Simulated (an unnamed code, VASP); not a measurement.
# Ge (Germanium): VASP beside the unnamed code, part 3 of 5

Wanted: the spread between two codes on one cell, functional and k mesh. The structure shown is the end of the unnamed-code relaxation below.

VASP 6.6.1 and the unnamed code.

So far: Starting point; the unnamed code: relaxation, r2SCAN; VASP: single point, r2SCAN, pair 1.

## 3. VASP: single point, r2SCAN, pair 1 (continued)

Level of this step: r2SCAN; plane waves and PAW (Ge_d) (VASP).

Numbers of over 12 decimals in the logs are rounded to 6 here.

Parts of OUTCAR (step 3):

```text
ion  position               nearest neighbor table
   1  0.500  0.500  0.500-   2 2.37   2 2.37   2 2.37   2 2.37
   2  0.750  0.750  0.750-   1 2.37   1 2.37   1 2.37   1 2.37

  LATTYP: Found a trigonal (rhomboedric) cell.
 ALAT       =     3.8735101052
 COS(alpha) =     0.4999769229

 Subroutine GETGRP returns: Found 12 space group operations
 (whereof  2 operations were pure point group operations)

The static configuration has the point symmetry C_1h.
 The point group associated with its full space group is D_3d.

   k-points           NKPTS =   1728   k-points in BZ     NKDIM =   1728   number of bands    NBANDS=     20

   dimension x,y,z NGX =    30 NGY =   30 NGZ =   30
   dimension x,y,z NGXF=    60 NGYF=   60 NGZF=   60

   ENCUT  =  550.0 eV  40.42 Ry    6.36 a.u.   7.41  7.41  7.41*2*pi/ulx,y,z

   NELECT =      28.0000    total number of electrons

 k-points in reciprocal lattice and weights: Points of the shifted mesh
   0.04166667  0.04166667  0.04166667       0.001
   0.04166667  0.04166667  0.12500000       0.001
   0.04166667  0.04166667  0.20833333       0.001
   0.04166667  0.04166667  0.29166667       0.001
   0.04166667  0.04166667  0.37500000       0.001
   0.04166667  0.04166667  0.45833333       0.001
   0.04166667  0.04166667  0.54166667       0.001
   0.04166667  0.04166667  0.62500000       0.001
   0.04166667  0.04166667  0.70833333       0.001
[...]
0.95833333  0.95833333  0.87500000       0.001
   0.95833333  0.95833333  0.95833333       0.001

 average (electrostatic) potential at core
       1 -78.5583       2 -78.5583

 E-fermi :   6.1397

 k-point     1 :       0.0417    0.0417    0.0417
  band No.  band energies     occupation
    ...
     10     -19.4977      2.00000
     11      -8.2832      2.00000
     12       5.3280      2.00000
     13       5.7521      2.00000
     14       5.7521      2.00000
     15       7.4663      0.00000
     16       8.6185      0.00000
     17       8.6185      0.00000
     18       8.6828      0.00000
     19      13.2759      0.00000
    ...

 k-point     2 :       0.0417    0.0417    0.1250
  band No.  band energies     occupation
    ...
     10     -19.4884      2.00000
     11      -8.1534      2.00000
     12       4.0612      2.00000
     13       5.1874      2.00000
     14       5.6648      2.00000
     15       7.8406      0.00000
     16       8.7543      0.00000
     17       8.9456      0.00000
     18       9.6701      0.00000
     19      13.8834      0.00000
    ...

 k-point     3 :       0.0417    0.0417    0.2083
  band No.  band energies     occupation
    ...
     10     -19.4795      2.00000
     11      -7.8329      2.00000
     12       2.2484      2.00000
     13       4.6900      2.00000
     14       5.2843      2.00000
     15       7.6064      0.00000
     16       9.2408      0.00000
     17       9.6101      0.00000
     18      11.1791      0.00000
     19      14.3257      0.00000
    ...

  Total        2.5294405      2.5294405      2.5294405      0.0009087      0.0009087      0.0009087
  in kB       98.6099962     98.6099962     98.6099962      0.0354266      0.0354266      0.0354266
  external PRESSURE =      98.6099962 kB  Pullay stress =       0.0000000 kB

  energy-cutoff  :      550.00
  volume of cell :       41.10
      direct lattice vectors                 reciprocal lattice vectors
    -0.000063207  2.738985262  2.738985262    -0.182543039  0.182547251  0.182547251
     2.738985262 -0.000063207  2.738985262     0.182547251 -0.182543039  0.182547251
     2.738985262  2.738985262 -0.000063207     0.182547251  0.182547251 -0.182543039

 POSITION                                       TOTAL-FORCE (eV/Angst)
 -----------------------------------------------------------------------------------
      2.73884      2.73884      2.73895        -0.001209     -0.001209     -0.001209
      4.10831      4.10831      4.10843         0.001209      0.001209      0.001209
 -----------------------------------------------------------------------------------
    total drift:                                0.000000      0.000000     -0.000000

  FREE ENERGIE OF THE ION-ELECTRON SYSTEM (eV)
  ---------------------------------------------------
  free  energy   TOTEN  =       -27.6154600258 eV

  energy  without entropy=      -27.6154600258  energy(sigma->0) =      -27.61546003

 total charge
# of ion       s       p       d       tot
------------------------------------------
    1        1.100   1.400  10.040  12.541
    2        1.100   1.400  10.040  12.541
--------------------------------------------------
tot          2.201   2.801  20.080  25.082

[... 3 further parts left out ...]
```

The run ends at a pressure of 9.86 GPa, with forces up to 0.0021 eV/Å.

## 4. Comparison

Known differences besides the potentials themselves: VASP keeps PBE cores, the unnamed code makes them for the functional; the cutoff is 500 eV in the unnamed code and 550 eV in VASP; the unnamed code's pressure holds a Pulay correction, VASP's none. Total energies have different zeros and are not compared.

Compared:

```csv
quantity,unnamed code,VASP,difference
pressure (GPa),9.65,9.86,-0.21
gap on the k mesh (eV),0.788,0.775,+0.013
```

A gap on the mesh is an upper bound, since the band edges may lie between its points.

## 5. The unnamed code: relaxation, r2SCAN

This run makes the geometry at which the two programs are then compared. The cell compared in this pair holds 42.01 Å³, against 41.10 Å³ for the pair before.

The structure compared here is the end of the unnamed-code relaxation.

The input, input.yaml:

```yaml
crystal:
  lattice:
    - [-6.36722e-05, 2.7591255828, 2.7591255828]
    - [2.7591255828, -6.36722e-05, 2.7591255828]
    - [2.7591255828, 2.7591255828, -6.36722e-05]
  atoms:
    - { symbol: Ge, position: [0.4999892717, 0.4999892717, 0.4999892717] }
    - { symbol: Ge, position: [0.7500107283, 0.7500107283, 0.7500107283] }
kpoints:
  mp_grid: { grid: [12, 12, 12], shift: [0.5, 0.5, 0.5] }
hamiltonian:
  xc: r2scan
  pseudopotentials: { kind: paw, paw: { folder: soft_1 } }
scf:
  occupations: { method: gaussian, width: 0.02 }
output:
  forces: true
  stress: true
  eigenvalues: true
relax:
  adjacent_minimum: "off"
  f_tol: 0.001
  max_steps: 60
  cell: { stress_tol: 0.01, fix: [volume] }
```

The run is started by

```sh
$ dft run input.yaml --threads 4 --pin off --max-ram 10240MiB --backend cpu --events-out ev --progress --plain --runs-dir out
```

Log:

```text
[...]
Crystal: 2 atoms, lattice volume = 42.011 Å³
Basis set: ecut = 500 eV, 1067 PW (Γ), exchange–correlation on 120×120×120 points (64 copies of the dense FFT grid, shifted against one another)
Bands: 18, of which v1, the nominal top of the filled ones, is band 14 counted from 1 (13 counted from 0)
Symmetry: 12 space group operations
[...]
k-points: 182 of 1728
[...]
--- Relaxed structure (1 steps of the walk, 1 accepted, 1 SCFs on fresh bases) ---
[...]
cell:  # Å, volume = 42.0107 Å³
    - [-6.36722e-5, 2.7591255828, 2.7591255828]
    - [2.7591255828, -6.36722e-5, 2.7591255828]
    - [2.7591255828, 2.7591255828, -6.36722e-5]
  atoms:
    - { symbol: Ge, position: [0.4999892717, 0.4999892717, 0.499989] }
    - { symbol: Ge, position: [0.750011, 0.750011, 0.750011] }
[key lines of the parts left out:]
SCF converged after 5 iterations
Free energy (F): -8605.755013 eV
Fermi energy:    9.729797 eV
P = ⅓ Tr σ = 7.2517 GPa (72.517 kbar)
```

The job ended after 4.9 s (4 threads of Intel Xeon 6975P-C (Granite Rapids), shared host; peak memory 0.59 GiB).

(Continued in part 4 of 5.)

[Lines on the potential files, build, host, timing and source positions are cut from VASP's logs without a mark.]

[Logs are printed without paths, hosts, clocks, repeated set-up lines and the standing remarks that a program may print on its own settings, such as how far it seeks lower states.]

[Hosts, paths, dates, database ids (printed as entryN), source tags and the programs' standing remarks are cut or masked in the printed files.]

[VASP runs that did not converge can be left out without a line of their own.]
